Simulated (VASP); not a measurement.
# Fe2B in VASP: single point with r2SCAN

Aim: the single point of Fe2B with r2SCAN.

Everything below comes from runs of VASP 6.6.1. Logs are shortened: lines on timing, memory, paths and dates and some standing lists are left out, and cuts for length are marked.

## Step 1: The cell of the first run

The typed cell holds 6 atoms: a = 4.315 Å, b = 4.315 Å, c = 4.315 Å, α = 110.55°, β = 110.55°, γ = 107.34°.

## Step 2: Single point, r2SCAN, collinear spin

The input, POSCAR:

```
Fe2B
1.0
   -2.4583993087      2.4583993087      2.5565076960
    2.4583993087     -2.4583993087      2.5565076960
    2.4583993087      2.4583993087     -2.5565076960
Fe B
4 2
Direct
    0.5000182577      0.5000182577      0.5000365154
    0.4999817423      1.0000182577      0.0000000000
   -0.0000182577     -0.0000182577      0.4999634846
    1.0000182577      0.4999817423      0.0000000000
    0.0000000000      0.0000000000      0.0000000000
    0.5000000000      0.5000000000      0.0000000000
```

The input, INCAR.step1:

```
SYSTEM = Fe2B
ALGO     = Normal         ! electronic algorithm
EDIFF    = 1E-4           ! SCF threshold, eV
ENCUT    = 520            ! plane-wave cutoff, eV
GGA      = PE             ! functional
ISMEAR   = 0              ! smearing method
ISPIN    = 2              ! spin polarisation
LASPH    = .TRUE.         ! aspherical terms in the spheres
LCHARG   = .FALSE.        ! write CHGCAR
LMAXMIX  = 4              ! l up to which the mixer works
LREAL    = .FALSE.        ! projectors in reciprocal space
LWAVE    = .TRUE.         ! write WAVECAR
MAGMOM   = 2.68 2.68 2.68 2.68 -0.19 -0.19 ! initial moments
NBANDS   = 32             ! bands
NELM     = 150            ! most SCF steps
PREC     = Accurate       ! precision mode
SIGMA    = 0.1            ! smearing width, eV
```

The input, INCAR.step2:

```
SYSTEM = Fe2B
ALGO     = Normal         ! electronic algorithm
EDIFF    = 1E-6           ! SCF threshold, eV
ENCUT    = 520            ! plane-wave cutoff, eV
ISIF     = 2              ! what is computed and relaxed
ISMEAR   = 0              ! smearing method
ISPIN    = 2              ! spin polarisation
ISTART   = 1            
LASPH    = .TRUE.         ! aspherical terms in the spheres
LCHARG   = .FALSE.        ! write CHGCAR
LMAXMIX  = 4              ! l up to which the mixer works
LMIXTAU  = .TRUE.       
LORBIT   = 11             ! projections on sites
LREAL    = .FALSE.        ! projectors in reciprocal space
LWAVE    = .FALSE.        ! write WAVECAR
MAGMOM   = 2.68 2.68 2.68 2.68 -0.19 -0.19 ! initial moments
METAGGA  = R2SCAN         ! meta-GGA
NBANDS   = 32             ! bands
NELM     = 150            ! most SCF steps
PREC     = Accurate       ! precision mode
SIGMA    = 0.1            ! smearing width, eV
```

The input, KPOINTS:

```
k-points
0
G
  10 10 10
  0 0 0
```

Potentials or basis: VASP PAW PBE potentials, release 64 (Fe, B).

Started as:

```console
$ cat potpaw_PBE.64/Fe/POTCAR potpaw_PBE.64/B/POTCAR > POTCAR
$ cp INCAR.step1 INCAR
$ mpirun -np 1 vasp_std > vasp.out
$ cp INCAR.step2 INCAR
$ mpirun -np 1 vasp_std > vasp.out
```

OUTCAR:

```text
SYSTEM = Fe2B
   EDIFF = 1E-6
   ENCUT = 520
   ISIF = 2
   ISMEAR = 0
   ISPIN = 2
   ISTART = 1
   LASPH = .TRUE.
   LORBIT = 11
   LREAL = .FALSE.
   METAGGA = R2SCAN
   NELM = 150
   PREC = Accurate

 ion  position               nearest neighbor table
   1  0.500  0.500  0.500-   5 2.16   6 2.16   6 2.16   5 2.16   2 2.46   2 2.46   4 2.46   4 2.46
                             3 2.56   3 2.56
   2  0.500  0.000  0.000-   5 2.16   6 2.16   5 2.16   6 2.16   3 2.46   1 2.46   1 2.46   3 2.46
                             4 2.56   4 2.56
   3  1.000  1.000  0.500-   5 2.16   6 2.16   6 2.16   5 2.16   4 2.46   2 2.46   4 2.46   2 2.46
                             1 2.56   1 2.56
   4  0.000  0.500  0.000-   5 2.16   6 2.16   5 2.16   6 2.16   3 2.46   3 2.46   1 2.46   1 2.46
                             2 2.56   2 2.56
   5  0.000  0.000  0.000-   1 2.16   2 2.16   3 2.16   4 2.16   1 2.16   3 2.16   4 2.16   2 2.16

   6  0.500  0.500  0.000-   1 2.16   2 2.16   3 2.16   4 2.16   2 2.16   1 2.16   4 2.16   3 2.16

  LATTYP: Found a body centered tetragonal cell.
 ALAT       =     4.9167986174
 C/A-ratio  =     1.0399074255

  Lattice vectors:

 A1 = (  -2.4583993087,   2.4583993087,   2.5565076960)
 A2 = (   2.4583993087,  -2.4583993087,   2.5565076960)
 A3 = (   2.4583993087,   2.4583993087,  -2.5565076960)

Analysis of symmetry for initial positions (statically):
=====================================================================
 Subroutine PRICEL returns:
 Original cell was already a primitive cell.

 Routine SETGRP: Setting up the symmetry group for a
 body centered tetragonal supercell.

 Subroutine GETGRP returns: Found 16 space group operations
 (whereof  8 operations were pure point group operations)
 out of a pool of 16 trial point group operations.

The static configuration has the point symmetry D_2d.
 The point group associated with its full space group is D_4h.

Analysis of symmetry for dynamics (positions and initial velocities):
=====================================================================
 Subroutine PRICEL returns:
 Original cell was already a primitive cell.

 Routine SETGRP: Setting up the symmetry group for a
 body centered tetragonal supercell.

 Subroutine GETGRP returns: Found 16 space group operations
 (whereof  8 operations were pure point group operations)
 out of a pool of 16 trial point group operations.

The dynamic configuration has the point symmetry D_2d.
 The point group associated with its full space group is D_4h.

Analysis of structural, dynamic, and magnetic symmetry:
=====================================================================
 Subroutine PRICEL returns:
 Original cell was already a primitive cell.

 Routine SETGRP: Setting up the symmetry group for a
 body centered tetragonal supercell.

 Subroutine GETGRP returns: Found 16 space group operations
 (whereof  8 operations were pure point group operations)
 out of a pool of 16 trial point group operations.

The overall configuration has the point symmetry D_2d.
 The point group associated with its full space group is D_4h.

 Subroutine INISYM returns: Found 16 space group operations
 (whereof  8 operations are pure point group operations),
 and found     1 'primitive' translations

----------------------------------------------------------------------------------------

                                     Primitive cell

  volume of cell :      61.8033

  direct lattice vectors                    reciprocal lattice vectors
    -2.458399309  2.458399309  2.556507696     0.000000000  0.203384372  0.195579306
     2.458399309 -2.458399309  2.556507696     0.203384372  0.000000000  0.195579306
     2.458399309  2.458399309 -2.556507696     0.203384372  0.203384372  0.000000000

  length of vectors
     4.315458947  4.315458947  4.315458947     0.282163902  0.282163902  0.287628938

  position of ions in fractional coordinates (direct lattice)
     0.500018258  0.500018258  0.500036515
     0.499981742  0.000018258  0.000000000
     0.999981742  0.999981742  0.499963485
     0.000018258  0.499981742  0.000000000
     0.000000000  0.000000000  0.000000000
     0.500000000  0.500000000  0.000000000

  ion indices of the primitive-cell ions
   primitive index   ion index
                 1           1
                 2           2
                 3           3
                 4           4
                 5           5
[... 32 lines left out ...]
  0.200000 -0.000000  0.000000      8.000000
  0.300000 -0.000000  0.000000      8.000000
  0.400000 -0.000000  0.000000      8.000000
  0.500000 -0.000000  0.000000      4.000000
[... 16 lines left out ...]
  0.300000  0.300000  0.000000      8.000000
  0.400000  0.300000  0.000000     16.000000
 [... further k-points ...]
   k-points           NKPTS =    102   k-points in BZ     NKDIM =    102   number of bands    NBANDS=     32
   number of dos      NEDOS =    301   number of ions     NIONS =      6
   total plane-waves  NPLWV =  32768
   dimension x,y,z NGX =    32 NGY =   32 NGZ =   32
   dimension x,y,z NGXF=    64 NGYF=   64 NGZF=   64
   ions per type =               4   2
   NGX,Y,Z   is equivalent  to a cutoff of  12.33, 12.33, 12.33 a.u.
   NGXF,Y,Z  is equivalent  to a cutoff of  24.65, 24.65, 24.65 a.u.
 SYSTEM =  Fe2B
   PREC   = accura    normal or accurate (medium, high low for compatibility)
   ISTART =      1    job   : 0-new  1-cont  2-samecut
   ICHARG =      0    charge: 1-file 2-atom 10-const
   ISPIN  =      2    spin polarized calculation?
   LNONCOLLINEAR =      F non collinear calculations
   LSORBIT =      F    spin-orbit coupling
   LASPH  =      T    aspherical Exc in radial PAW
   ENCUT  =  520.0 eV  38.22 Ry    6.18 a.u.   8.02  8.02  8.02*2*pi/ulx,y,z
   NELM   =    150;   NELMIN=  2; NELMDL=  0     # of ELM steps
   EDIFF  = 0.1E-05   stopping-criterion for ELM
   LREAL  =      F    real-space projection
[... 7 lines left out ...]
   TEBEG  =    0.0;   TEEND  =   0.0 temperature during run
   PSTRESS=    0.0 pullay stress
   NELECT =      38.0000    total number of electrons
   NUPDOWN=      -1.0000    fix difference up-down
   EMIN   =  10.00;   EMAX   =-10.00  energy-range for DOS
   EFERMI =   0.00;   METHOD = LEGACY
   ISMEAR =     0;   SIGMA  =   0.10  broadening in eV -4-tet -1-fermi 0-gaus
   EFERMI_NEDOS =   21; number of points for ismear=-14 and -15
   IALGO  =     38    algorithm
   IMIX   =      4    mixing-type and parameters
     AMIX     =   0.40;   BMIX     =  1.00
     AMIX_MAG =   1.60;   BMIX_MAG =  1.00
  volume/ion in A,a.u.               =      10.30        69.51
  Fermi-wavevector in a.u.,A,eV,Ry     =   1.392084  2.630657 26.366694  1.937897
  Thomas-Fermi vector in A             =   2.515861
   LORBIT       =     11    0 simple, 1 ext, 2 COOP (PROOUT), +10 PAW based schemes
   METAGGA = R2SCAN    functional components
   LHFCALC =     F    Hartree Fock is set to
   AEXX    =    0.0000 exact exchange contribution
   IVDW    =     0    specifies the selected vdW correction
   LEPSILON=     F    determine dielectric tensor
   LRPA    =     F    only Hartree local field effects (RPA)
 spin polarized calculation
 Gauss-broadening in eV      SIGMA  =   0.10
  energy-cutoff  :      520.00
  volume of cell :       61.80
 maximum number of plane-waves:      1686
   NGX = 17   NGY = 17   NGZ = 17

 number of electron      38.0000024 magnetization       9.5070843

 Free energy of the ion-electron system (eV)
  ---------------------------------------------------
  ext. energy  EPLUGINS =         0.00000000
  ---------------------------------------------------
  free energy    TOTEN  =       -71.45960349 eV

  energy without entropy =      -71.44446277  energy(sigma->0) =      -71.45203313

 E-fermi :   6.2482     XC(G=0): -13.5294

 val. band max:        6.2417831295   @ k =  -0.4000   0.4000   0.1000
 cond. band min:       6.2551763463   @ k =  -0.2000  -0.4000   0.1000
 fundamental gap:      0.0133932168
 Fermi energy:         6.2482144949

 spin component 1

 k-point     1 :       0.0000    0.0000    0.0000
  band No.  band energies     occupation
      1      -6.1183      1.00000
      2      -2.4130      1.00000
      3       0.0284      1.00000
      4       0.4677      1.00000
      5       1.3227      1.00000
      6       1.4007      1.00000
[... 805 lines left out ...]
     30      12.1337      0.00000
     31      15.4003      0.00000

 [... further k-points ...]

 spin component 2

 k-point     1 :       0.0000    0.0000    0.0000
  band No.  band energies     occupation
      1      -6.2306      1.00000
      2      -1.7520      1.00000
      3       1.8563      1.00000
      4       2.2200      1.00000
      5       3.1148      1.00000
      6       3.2485      1.00000
[... 805 lines left out ...]
     30      13.2018      0.00000
     31      16.2001      0.00000

 [... further k-points ...]

 [bands above 31 left out]

------------------------ aborting loop because EDIFF is reached ----------------------------------------

  FORCE on cell =-STRESS in cart. coord.  units (eV):
  Direction    XX          YY          ZZ          XY          YZ          ZX
  --------------------------------------------------------------------------------------
  -------------------------------------------------------------------------------------
  Total        0.0789029      0.0789029      0.0915478      0.0000000      0.0000000      0.0000000
  in kB        2.0454624      2.0454624      2.3732666      0.0000000      0.0000000      0.0000000
  external PRESSURE =       2.1547304 kB  Pullay stress =       0.0000000 kB

 VOLUME and BASIS-vectors are now :
 -----------------------------------------------------------------------------
  energy-cutoff  :      520.00
  volume of cell :       61.80
      direct lattice vectors                 reciprocal lattice vectors
    -2.458399309  2.458399309  2.556507696     0.000000000  0.203384372  0.195579306
     2.458399309 -2.458399309  2.556507696     0.203384372  0.000000000  0.195579306
     2.458399309  2.458399309 -2.556507696     0.203384372  0.203384372  0.000000000

 POSITION                                       TOTAL-FORCE (eV/Angst)
 -----------------------------------------------------------------------------------
      1.22929      1.22929      1.27825        -0.000921     -0.000921     -0.000000
     -1.22911      1.22911      1.27825        -0.000921      0.000921      0.000000
      1.22911      1.22911      3.83476         0.000921      0.000921      0.000000
      1.22911     -1.22911      1.27825         0.000921     -0.000921      0.000000
      0.00000      0.00000      0.00000        -0.000000      0.000000     -0.000000
      0.00000      0.00000      2.55651        -0.000000      0.000000     -0.000000
 -----------------------------------------------------------------------------------
    total drift:                               -0.000000      0.000000     -0.000000

  FREE ENERGIE OF THE ION-ELECTRON SYSTEM (eV)
  ---------------------------------------------------
  free  energy   TOTEN  =       -71.4596034936 eV

  energy  without entropy=      -71.4444627663  energy(sigma->0) =      -71.45203313

 total charge

# of ion       s       p       d       tot
------------------------------------------
    1        0.479   0.628   6.263   7.370
    2        0.479   0.628   6.263   7.370
    3        0.479   0.628   6.263   7.370
    4        0.479   0.628   6.263   7.370
    5        0.715   1.139   0.000   1.853
    6        0.715   1.139   0.000   1.853
--------------------------------------------------
tot          3.343   4.789  25.053  33.185

 magnetization (x)

# of ion       s       p       d       tot
------------------------------------------
    1        0.022   0.011   2.443   2.476
    2        0.022   0.011   2.443   2.476
    3        0.022   0.011   2.443   2.476
    4        0.022   0.011   2.443   2.476
    5       -0.035  -0.145   0.000  -0.181
    6       -0.035  -0.145   0.000  -0.181
--------------------------------------------------
tot          0.019  -0.248   9.773   9.544
```

It took 22 min on 1 thread of Oxide Virtual Turin-like, shared host; peak memory 0.38 GiB.

Results:

```yaml
Free_energy: -71.4596 eV
Pressure: 0.2 GPa
Net_moment: 9.51 μB per cell
Site_moments: Fe +2.48; B -0.18 μB
Valence_electrons_inside_the_program's_atomic_spheres: Fe 7.37; B 1.85
```

Caveat: the PAW data sets were made with another functional, which shifts forces and pressure a little.
